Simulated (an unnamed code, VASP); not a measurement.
# AgI in two plane-wave programs, part 2 of 2

Wanted: the spread between two codes on one cell, functional and k mesh. The cell is taken from a series of VASP runs on this material, whose earlier steps may have relaxed, scaled or displaced it; both programs get it as it stands.

VASP 6.6.1 and the unnamed code.

So far. Step 2 (VASP: single point, LDA): The run ends at a pressure of -5.33 GPa. Step 3 (unnamed code: single point, LDA): The run ends at a pressure of -5.22 GPa.

## 6. VASP: single point, LDA, spin-orbit coupling

Level of this step: LDA, spin-orbit coupling; plane waves and PAW (Ag, I) (VASP).

With cell and atoms fixed, the geometry can't cause a difference; cores, projectors, grids and the points listed under the comparison can.

Input file INCAR:

```
SYSTEM = AgI
PREC = Accurate
ENCUT = 400
EDIFF = 1E-08
NELM = 100
ISMEAR = 0
SIGMA = 0.02
LREAL = .FALSE.
ALGO = Normal
GGA = CA
LNONCOLLINEAR = .TRUE.
MAGMOM = 0 0 0 0 0 0
NBANDS = 30
GGA_COMPAT = .FALSE.
LASPH = .TRUE.
LSORBIT = .TRUE.
LMAXMIX = 4
LORBIT = 11
LWAVE = .FALSE.
LCHARG = .FALSE.
KPAR = 4
```

Input file POSCAR:

```
AgI
1.0
    0.0000000000      3.0845000000      3.0845000000
    3.0845000000      0.0000000000      3.0845000000
    3.0845000000      3.0845000000      0.0000000000
Ag I
1 1
Direct
    0.0000000000      0.0000000000      0.0000000000
    0.5000000000      0.5000000000      0.5000000000
```

Input file KPOINTS:

```
Automatic mesh
0
Gamma
8 8 8
0 0 0
```

Input file KPOINTS_OPT:

```
points round the band edges
26
Reciprocal
  0.5000000000   0.5000000000   0.5000000000 1
  0.5000000000   0.0000000000   0.5000000000 1
  0.5000000000   0.4960726926   0.4960726926 1
  0.5000000000   0.5039273074   0.5039273074 1
  0.4960726926   0.5000000000   0.4960726926 1
  0.5039273074   0.5000000000   0.5039273074 1
  0.4960726926   0.4960726926   0.5000000000 1
  0.5039273074   0.5039273074   0.5000000000 1
  0.5000000000   0.4852725973   0.4852725973 1
  0.5000000000   0.5147274027   0.5147274027 1
  0.4852725973   0.5000000000   0.4852725973 1
  0.5147274027   0.5000000000   0.5147274027 1
  0.4852725973   0.4852725973   0.5000000000 1
  0.5147274027   0.5147274027   0.5000000000 1
  0.5000000000  -0.0039273074   0.4960726926 1
  0.5000000000   0.0039273074   0.5039273074 1
  0.4960726926   0.0000000000   0.4960726926 1
  0.5039273074   0.0000000000   0.5039273074 1
  0.4960726926  -0.0039273074   0.5000000000 1
  0.5039273074   0.0039273074   0.5000000000 1
  0.5000000000  -0.0147274027   0.4852725973 1
  0.5000000000   0.0147274027   0.5147274027 1
  0.4852725973   0.0000000000   0.4852725973 1
  0.5147274027   0.0000000000   0.5147274027 1
  0.4852725973  -0.0147274027   0.5000000000 1
  0.5147274027   0.0147274027   0.5000000000 1
```

PAW data sets: Ag and I (LDA family, release 64).

Run with:

```
mpirun -np 4 vasp_ncl
```

Numbers of over 12 decimals in the logs are rounded to 6 here.

The program printed:

```text
[... set-up lines as in an earlier step ...]
 entering main loop
       N       E                     dE             d eps       ncg     rms          rms(c)
DAV:   1     0.859155630371E+02    0.85916E+02   -0.67014E+03  1764   0.841E+02
DAV:   2    -0.213592347544E+01   -0.88051E+02   -0.83613E+02  1976   0.200E+02
DAV:   3    -0.611421535975E+01   -0.39783E+01   -0.39499E+01  2052   0.416E+01
DAV:   4    -0.617703684136E+01   -0.62821E-01   -0.62812E-01  2192   0.533E+00
[...]
DAV:  12    -0.607751598054E+01   -0.90904E-06   -0.18539E-06  1976   0.128E-02    0.667E-03
DAV:  13    -0.607751577122E+01    0.20932E-06   -0.35714E-07  1896   0.534E-03    0.333E-03
DAV:  14    -0.607751577086E+01    0.35857E-09   -0.41000E-08  2004   0.122E-03
   1 F= -.60775158E+01 E0= -.60775158E+01  d E =-.338579E-12  mag=     0.0000     0.0000     0.0000
 Start KPOINTS_OPT (optional k-point list driver)
k-point batch [1-26\26]
       N       E                     dE             ncg
DAV:   1     0.261291639630E+04   -0.95723E+04     1568
DAV:   2     0.329126638733E+03   -0.22838E+04     1762
DAV:   3     0.229221191052E+03   -0.99905E+02     1902
DAV:   4     0.227730791366E+03   -0.14904E+01     1926
[...]
DAV:   8     0.227715343957E+03   -0.93568E-06     1752
DAV:   9     0.227715343912E+03   -0.44859E-07     1512
DAV:  10     0.227715343909E+03   -0.26684E-08     1262
```

Hardware: 4 MPI ranks of Intel Xeon 6975P-C (Granite Rapids), shared host.

OUTCAR, selected parts (step 6):

```text
  Total       -1.9268739     -1.9268739     -1.9268739      0.0000000      0.0000000     -0.0000000
  in kB      -52.5992495    -52.5992495    -52.5992495      0.0000000      0.0000000     -0.0000000
  external PRESSURE =     -52.5992495 kB  Pullay stress =       0.0000000 kB

 POSITION                                       TOTAL-FORCE (eV/Angst)
 -----------------------------------------------------------------------------------
      0.00000      0.00000      0.00000         0.000000      0.000000      0.000000
      3.08450      3.08450      3.08450        -0.000000     -0.000000     -0.000000
 -----------------------------------------------------------------------------------
    total drift:                               -0.000000      0.000000      0.000000

  FREE ENERGIE OF THE ION-ELECTRON SYSTEM (eV)
  ---------------------------------------------------
  free  energy   TOTEN  =        -6.0775157709 eV

  energy  without entropy=       -6.0775157709  energy(sigma->0) =       -6.07751577

 magnetization (x)
# of ion       s       p       d       tot
------------------------------------------
    1        0.000   0.000  -0.000   0.000
    2        0.000   0.000   0.000   0.000
--------------------------------------------------
tot          0.000   0.000  -0.000   0.000

 magnetization (y)
# of ion       s       p       d       tot
------------------------------------------
    1        0.000  -0.000   0.000   0.000
    2        0.000   0.000   0.000   0.000
--------------------------------------------------
tot          0.000  -0.000   0.000   0.000

 magnetization (z)
# of ion       s       p       d       tot
------------------------------------------
    1        0.000   0.000   0.000   0.000
    2        0.000   0.000   0.000   0.000
--------------------------------------------------
tot          0.000   0.000   0.000   0.000

[... 1 part as in an earlier step ...]

[... 2 further parts left out ...]
[key lines of the parts left out:]
E-fermi :   4.6581
```

The run ends at a pressure of -5.26 GPa.

## 7. The unnamed code: single point, LDA, spin-orbit coupling

The same cell, functional (in two slightly different forms), mesh and smearing now go to the unnamed code, which takes its cutoff from its data sets.

The cell is taken from a series of VASP runs on this material, whose earlier steps may have relaxed, scaled or displaced it; both programs get it as it stands.

Input file input.yaml:

```yaml
crystal:
  lattice:
    - [0.0, 3.0845, 3.0845]
    - [3.0845, 0.0, 3.0845]
    - [3.0845, 3.0845, 0.0]
  atoms:
    - { symbol: Ag, position: [0.0, 0.0, 0.0] }
    - { symbol: I, position: [0.5, 0.5, 0.5] }
hamiltonian:
  xc: lda
  pseudopotentials: { kind: paw_fr }
magnetization:
  noncollinear: true
  spin_orbit: true
kpoints:
  mp_grid: { grid: [8, 8, 8] }
scf:
  occupations: { method: gaussian, width: 0.02 }
  n_extra_bands: 8
output:
  forces: true
  stress: true
  eigenvalues: true
```

Run with:

```
dft run input.yaml --threads 2 --pin off --max-ram 4608MiB --backend cpu --events-out ev --progress --plain --runs-dir out
```

The program printed:

```text
[...]
non-collinear run that drives no moment, with spin-orbit: no starting moment large enough to seed its density (crystal.atoms[].spin), no starting occupations that ask for one, no magnetisation constraint and no magnetic field, so the semilocal B_xc is pinned to zero
Crystal: 2 atoms, lattice volume = 58.693 Å³
Basis set: ecut = 420 eV, 1139 PW (Γ)
[...]
k-point 1: bands = [... 32 lower, 7.2788, 7.2788, 7.7731, 7.7731, 10.1278, 10.1278, 15.4808, 15.4808, ... 4 higher]
  k-point 2: bands = [... 32 lower, 7.6407, 7.6407, 8.1912, 8.1912, 11.3272, 11.3272, 14.3854, 14.3854, ... 4 higher]
  k-point 28: bands = [... 32 lower, 6.2048, 6.2048, 6.5957, 6.5957, 11.4035, 11.4035, 14.2931, 14.2931, ... 4 higher]
[key lines of the parts left out:]
SCF converged after 7 iterations
Magnetization: |M| = 0.0000 μB,  M = (+0.0000, +0.0000, +0.0000) μB
Free energy (F): -14819.288438 eV
Fermi energy:    8.880559 eV
P = ⅓ Tr σ = -5.1503 GPa (-51.503 kbar)
```

Run time: 9.5 s. Hardware: 2 threads of Arm Neoverse N1, shared host; peak memory 0.49 GiB.

The run ends at a pressure of -5.15 GPa.

## 8. Differences

What differs besides the data sets and the points named for the pairs above, as far as they apply: spin-orbit coupling enters by fully relativistic files in the unnamed code and inside the spheres in VASP; the data sets hold 36 valence electrons in the unnamed code (fully relativistic PAW (standard-fr) files) and 18 in VASP. Total energies have different zeros and are not compared.

Compared:

```
              quantity  unnamed  VASP  difference
        pressure (GPa)   -5.15  -5.26       +0.11
gap on the k mesh (eV)   0.264  0.288      -0.024
```

A gap on the mesh is an upper bound, since the band edges may lie between its points. The unnamed code's pressure holds a Pulay correction of 0.03 GPa; VASP's holds none.

## 9. VASP: band structure, LDA

Levels along a path test the potential and the projectors away from the mesh points.

Input file INCAR:

```
SYSTEM = AgI
PREC = Accurate
ENCUT = 400
EDIFF = 1E-06
NELM = 100
ISMEAR = 0
SIGMA = 0.02
LREAL = .FALSE.
ALGO = Normal
GGA = CA
NBANDS = 21
LASPH = .TRUE.
LORBIT = 11
LWAVE = .FALSE.
LCHARG = .FALSE.
KPAR = 4
ISIF = 2
```

POSCAR is that of step 6.

KPOINTS is that of step 6.

Input file KPOINTS_OPT:

```
Line mode
16
Line-mode
Reciprocal
  0.00000000   0.00000000   0.00000000 GAMMA
  0.50000000   0.00000000   0.50000000 X

  0.50000000   0.00000000   0.50000000 X
  0.50000000   0.25000000   0.75000000 W

  0.50000000   0.25000000   0.75000000 W
  0.37500000   0.37500000   0.75000000 K

  0.37500000   0.37500000   0.75000000 K
  0.00000000   0.00000000   0.00000000 GAMMA

  0.00000000   0.00000000   0.00000000 GAMMA
  0.50000000   0.50000000   0.50000000 L

  0.50000000   0.50000000   0.50000000 L
  0.62500000   0.25000000   0.62500000 U

  0.62500000   0.25000000   0.62500000 U
  0.50000000   0.25000000   0.75000000 W

  0.50000000   0.25000000   0.75000000 W
  0.50000000   0.50000000   0.50000000 L

  0.50000000   0.50000000   0.50000000 L
  0.37500000   0.37500000   0.75000000 K

  0.62500000   0.25000000   0.62500000 U
  0.50000000   0.00000000   0.50000000 X
```

Run with:

```
mpirun -np 4 vasp_std
```

The program printed:

```text
[... set-up lines as in an earlier step ...]
 entering main loop
       N       E                     dE             d eps       ncg     rms          rms(c)
DAV:   1     0.803514020002E+02    0.80351E+02   -0.63885E+03  1242   0.586E+02
DAV:   2    -0.287840636069E+01   -0.83230E+02   -0.76923E+02  1424   0.152E+02
DAV:   3    -0.597201449483E+01   -0.30936E+01   -0.30766E+01  1454   0.290E+01
DAV:   4    -0.601225657391E+01   -0.40242E-01   -0.40237E-01  1476   0.336E+00
[...]
DAV:   9    -0.591260195449E+01    0.53804E-04   -0.80996E-05  1647   0.102E-01    0.398E-02
DAV:  10    -0.591260339683E+01   -0.14423E-05   -0.11137E-05  1393   0.257E-02    0.110E-02
DAV:  11    -0.591260380088E+01   -0.40405E-06   -0.14600E-06  1400   0.669E-03
   1 F= -.59126038E+01 E0= -.59126038E+01  d E =-.116342E-18
 Start KPOINTS_OPT (optional k-point list driver)
k-point batch [1-29\160]
       N       E                     dE             ncg
DAV:   1     0.266876551735E+04   -0.88090E+04     1258
DAV:   2     0.315099568755E+03   -0.23537E+04     1391
DAV:   3     0.234754532633E+03   -0.80345E+02     1444
DAV:   4     0.233700974348E+03   -0.10536E+01     1602
DAV:   5     0.233686993461E+03   -0.13981E-01     1510
DAV:   6     0.233686600916E+03   -0.39254E-03     1513
DAV:   7     0.233686588917E+03   -0.11999E-04     1398
DAV:   8     0.233686588585E+03   -0.33230E-06     1000
[...]
k-point batch [146-160\160]
       N       E                     dE             ncg
DAV:   1     0.825906688379E+04   -0.65383E+04      654
DAV:   2     0.705564279179E+04   -0.12034E+04      713
DAV:   3     0.701427477788E+04   -0.41368E+02      776
DAV:   4     0.701371474353E+04   -0.56003E+00      840
DAV:   5     0.701370860289E+04   -0.61406E-02      815
DAV:   6     0.701370842938E+04   -0.17351E-03      790
DAV:   7     0.701370842362E+04   -0.57631E-05      752
DAV:   8     0.701370842344E+04   -0.17664E-06      516
```

OUTCAR, selected parts (step 9):

```text
  Total       -1.9479965     -1.9479965     -1.9479965      0.0000000     -0.0000000      0.0000000
  in kB      -53.1758491    -53.1758491    -53.1758491      0.0000000     -0.0000000      0.0000000
  external PRESSURE =     -53.1758491 kB  Pullay stress =       0.0000000 kB

 POSITION                                       TOTAL-FORCE (eV/Angst)
 -----------------------------------------------------------------------------------
      0.00000      0.00000      0.00000        -0.000000      0.000000     -0.000000
      3.08450      3.08450      3.08450         0.000000     -0.000000      0.000000
 -----------------------------------------------------------------------------------
    total drift:                                0.000000      0.000000      0.000000

  FREE ENERGIE OF THE ION-ELECTRON SYSTEM (eV)
  ---------------------------------------------------
  free  energy   TOTEN  =        -5.9126038009 eV

  energy  without entropy=       -5.9126038009  energy(sigma->0) =       -5.91260380

[... 1 part as in an earlier step ...]

[... 2 further parts left out ...]
[key lines of the parts left out:]
E-fermi :   4.4372
```

The run ends at a pressure of -5.32 GPa.

## 10. The unnamed code: band structure, LDA

The same cell, functional (in two slightly different forms), mesh and smearing now go to the unnamed code, which takes its cutoff from its data sets.

The cell is taken from a series of VASP runs on this material, whose earlier steps may have relaxed, scaled or displaced it; both programs get it as it stands.

Input file input.yaml:

```yaml
crystal:
  lattice:
    - [0.0, 3.0845, 3.0845]
    - [3.0845, 0.0, 3.0845]
    - [3.0845, 3.0845, 0.0]
  atoms:
    - { symbol: Ag, position: [0.0, 0.0, 0.0] }
    - { symbol: I, position: [0.5, 0.5, 0.5] }
hamiltonian:
  xc: lda
  pseudopotentials: { kind: paw }
kpoints:
  mp_grid: { grid: [8, 8, 8] }
  band_path:
    path:
      - [0.0, 0.0, 0.0]
      - [0.16667, 0.0, 0.16667]
      - [0.33333, 0.0, 0.33333]
      - [0.5, 0.0, 0.5]
      - [0.5, 0.08333, 0.58333]
      - [0.5, 0.18333, 0.68333]
      - [0.5, 0.25, 0.75]
      - [0.45, 0.3, 0.75]
      - [0.40833, 0.34167, 0.75]
      - [0.35, 0.35, 0.7]
      - [0.225, 0.225, 0.45]
      - [0.075, 0.075, 0.15]
      - [0.03333, 0.03333, 0.03333]
      - [0.23333, 0.23333, 0.23333]
      - [0.4, 0.4, 0.4]
      - [0.5, 0.5, 0.5]
      - [0.51667, 0.46667, 0.51667]
      - [0.55833, 0.38333, 0.55833]
      - [0.60833, 0.28333, 0.60833]
      - [0.60833, 0.25, 0.64167]
      - [0.55833, 0.25, 0.69167]
      - [0.51667, 0.25, 0.73333]
      - [0.5, 0.3, 0.7]
      - [0.5, 0.38333, 0.61667]
      - [0.5, 0.48333, 0.51667]
      - [0.475, 0.475, 0.55]
      - [0.425, 0.425, 0.65]
      - [0.38333, 0.38333, 0.73333]
      - [0.59167, 0.18333, 0.59167]
      - [0.55, 0.1, 0.55]
      - [0.5, 0.0, 0.5]
    npoints: 1
scf:
  occupations: { method: gaussian, width: 0.02 }
  n_extra_bands: 7
output:
  forces: true
  stress: true
  eigenvalues: true
  write_density: true
  write_potential: true
  elf: true
  volumetric_format: npy
```

Run with:

```
dft run input.yaml --threads 2 --pin off --max-ram 4608MiB --backend cpu --events-out ev --progress --plain --runs-dir out
```

The program printed:

```text
[...]
Crystal: 2 atoms, lattice volume = 58.693 Å³
Basis set: ecut = 420 eV, 1139 PW (Γ)
Bands: 25, of which v1, the nominal top of the filled ones, is band 18 counted from 1 (17 counted from 0)
Symmetry: 48 space group operations
[...]
k-points: 29 of 512
[...]
k-point 0: bands = [... 14 lower, 5.3906, 7.2131, 7.2131, 7.2131, 9.2048, 16.6799, 16.6799, 16.6799, ... 3 higher]
  k-point 1: bands = [... 14 lower, 5.4155, 6.4894, 7.4418, 7.4418, 10.1041, 15.5085, 16.2338, 16.2338, ... 3 higher]
  k-point 2: bands = [... 14 lower, 5.4866, 5.9508, 7.9059, 7.9059, 11.3099, 14.4199, 15.0384, 15.0384, ... 3 higher]
  k-point 28: bands = [... 14 lower, 5.7302, 5.9919, 5.9919, 6.5649, 11.4167, 14.3025, 15.4058, 15.4058, ... 3 higher]
[key lines of the parts left out:]
SCF converged after 6 iterations
Free energy (F): -14814.097609 eV
Fermi energy:    8.751606 eV
P = ⅓ Tr σ = -5.2201 GPa (-52.201 kbar)
```

It took 3.4 s on 2 threads; peak memory 0.31 GiB.

## 11. Comparison

Both answers:

```
                     quantity  unnamed  VASP  difference
               pressure (GPa)   -5.22  -5.32       +0.10
gap over the path points (eV)   0.518  0.539      -0.020
```

Levels at points of the path, from each program's valence-band top (eV; 4 filled, then empty):

```
k (reciprocal lattice)                                 unnamed                                    VASP
     0.000 0.000 0.000  -3.10 -1.28 -1.28 -1.28 0.71 8.19 8.19  -3.12 -1.27 -1.27 -1.27 0.75 8.12 8.12
     0.167 0.000 0.167  -3.12 -1.71 -1.42 -1.42 2.52 6.01 6.85  -3.14 -1.71 -1.41 -1.41 2.55 6.00 6.82
     0.333 0.000 0.333  -3.05 -2.04 -1.89 -1.89 1.60 5.89 7.14  -3.06 -2.04 -1.89 -1.89 1.61 5.86 7.14
     0.500 0.000 0.500  -2.82 -2.67 -2.34 -2.34 0.52 5.58 9.00  -2.84 -2.69 -2.33 -2.33 0.54 5.56 9.01
     0.500 0.083 0.583  -2.77 -2.75 -2.34 -2.12 0.99 5.73 8.60  -2.79 -2.76 -2.34 -2.12 1.01 5.71 8.60
     0.500 0.183 0.683  -2.76 -2.62 -2.41 -1.95 2.35 6.31 6.53  -2.78 -2.63 -2.41 -1.95 2.36 6.29 6.52
     0.500 0.250 0.750  -2.76 -2.50 -2.50 -1.93 2.92 5.81 6.91  -2.78 -2.51 -2.51 -1.93 2.94 5.80 6.89
     0.450 0.300 0.750  -2.83 -2.55 -2.40 -1.71 2.58 5.97 6.78  -2.85 -2.56 -2.41 -1.72 2.60 5.96 6.75
     0.408 0.342 0.750  -2.85 -2.56 -2.37 -1.37 2.11 5.98 7.35  -2.87 -2.58 -2.38 -1.38 2.12 5.96 7.33
     0.350 0.350 0.700  -2.87 -2.46 -2.37 -0.97 2.33 5.90 7.25  -2.89 -2.47 -2.38 -0.97 2.35 5.89 7.23
```

Among the levels compared at these points, filled levels agree within 18 meV and empty ones within 63 meV. The unnamed code's pressure holds a Pulay correction of 0.03 GPa; VASP's holds none.

## 12. Other set-ups

Further runs change the set-up of one program: the unnamed code's method, potentials or start, or VASP's data sets, cutoff or form of LDA. The table gives the unnamed code less VASP for each quantity, since a change that brings one quantity closer may part another.

```
                              run  pressure (GPa)  gap over the path points (eV)
                         as above           0.098                         -0.020
The unnamed code's all-electron LAPW method            0.10                         -0.023
```

The further unnamed-code run took 13 s on 2 threads of Arm Neoverse N1, shared host.

## 13. Results

```
difference in gap on the k mesh (single point, LDA)                      : -0.020 eV
difference in gap on the k mesh (single point, LDA, spin-orbit coupling) : -0.024 eV
difference in gap over the path points (band structure, LDA)             : -0.020 eV
```

In words: The difference in gap on the k mesh is -0.024 eV (single point, LDA, spin-orbit coupling), within the 0.08 eV picked in this series as the mark of a large difference. For single point, LDA, no further run moves any of the tabulated differences by more than a quarter of its size. For band structure, LDA, no further run moves any of the tabulated differences by more than a quarter of its size. 3 further runs of this series are not shown here. How closely two codes agree says nothing of how well the functional describes the real material.

[Lines on the potential files, build, host, timing and source positions are cut from VASP's logs without a mark.]

[Logs are printed without paths, hosts, clocks, repeated set-up lines and the standing remarks that a program may print on its own settings, such as how far it seeks lower states.]

[Hosts, paths, dates, database ids (printed as entryN), source tags and the programs' standing remarks are cut or masked in the printed files.]
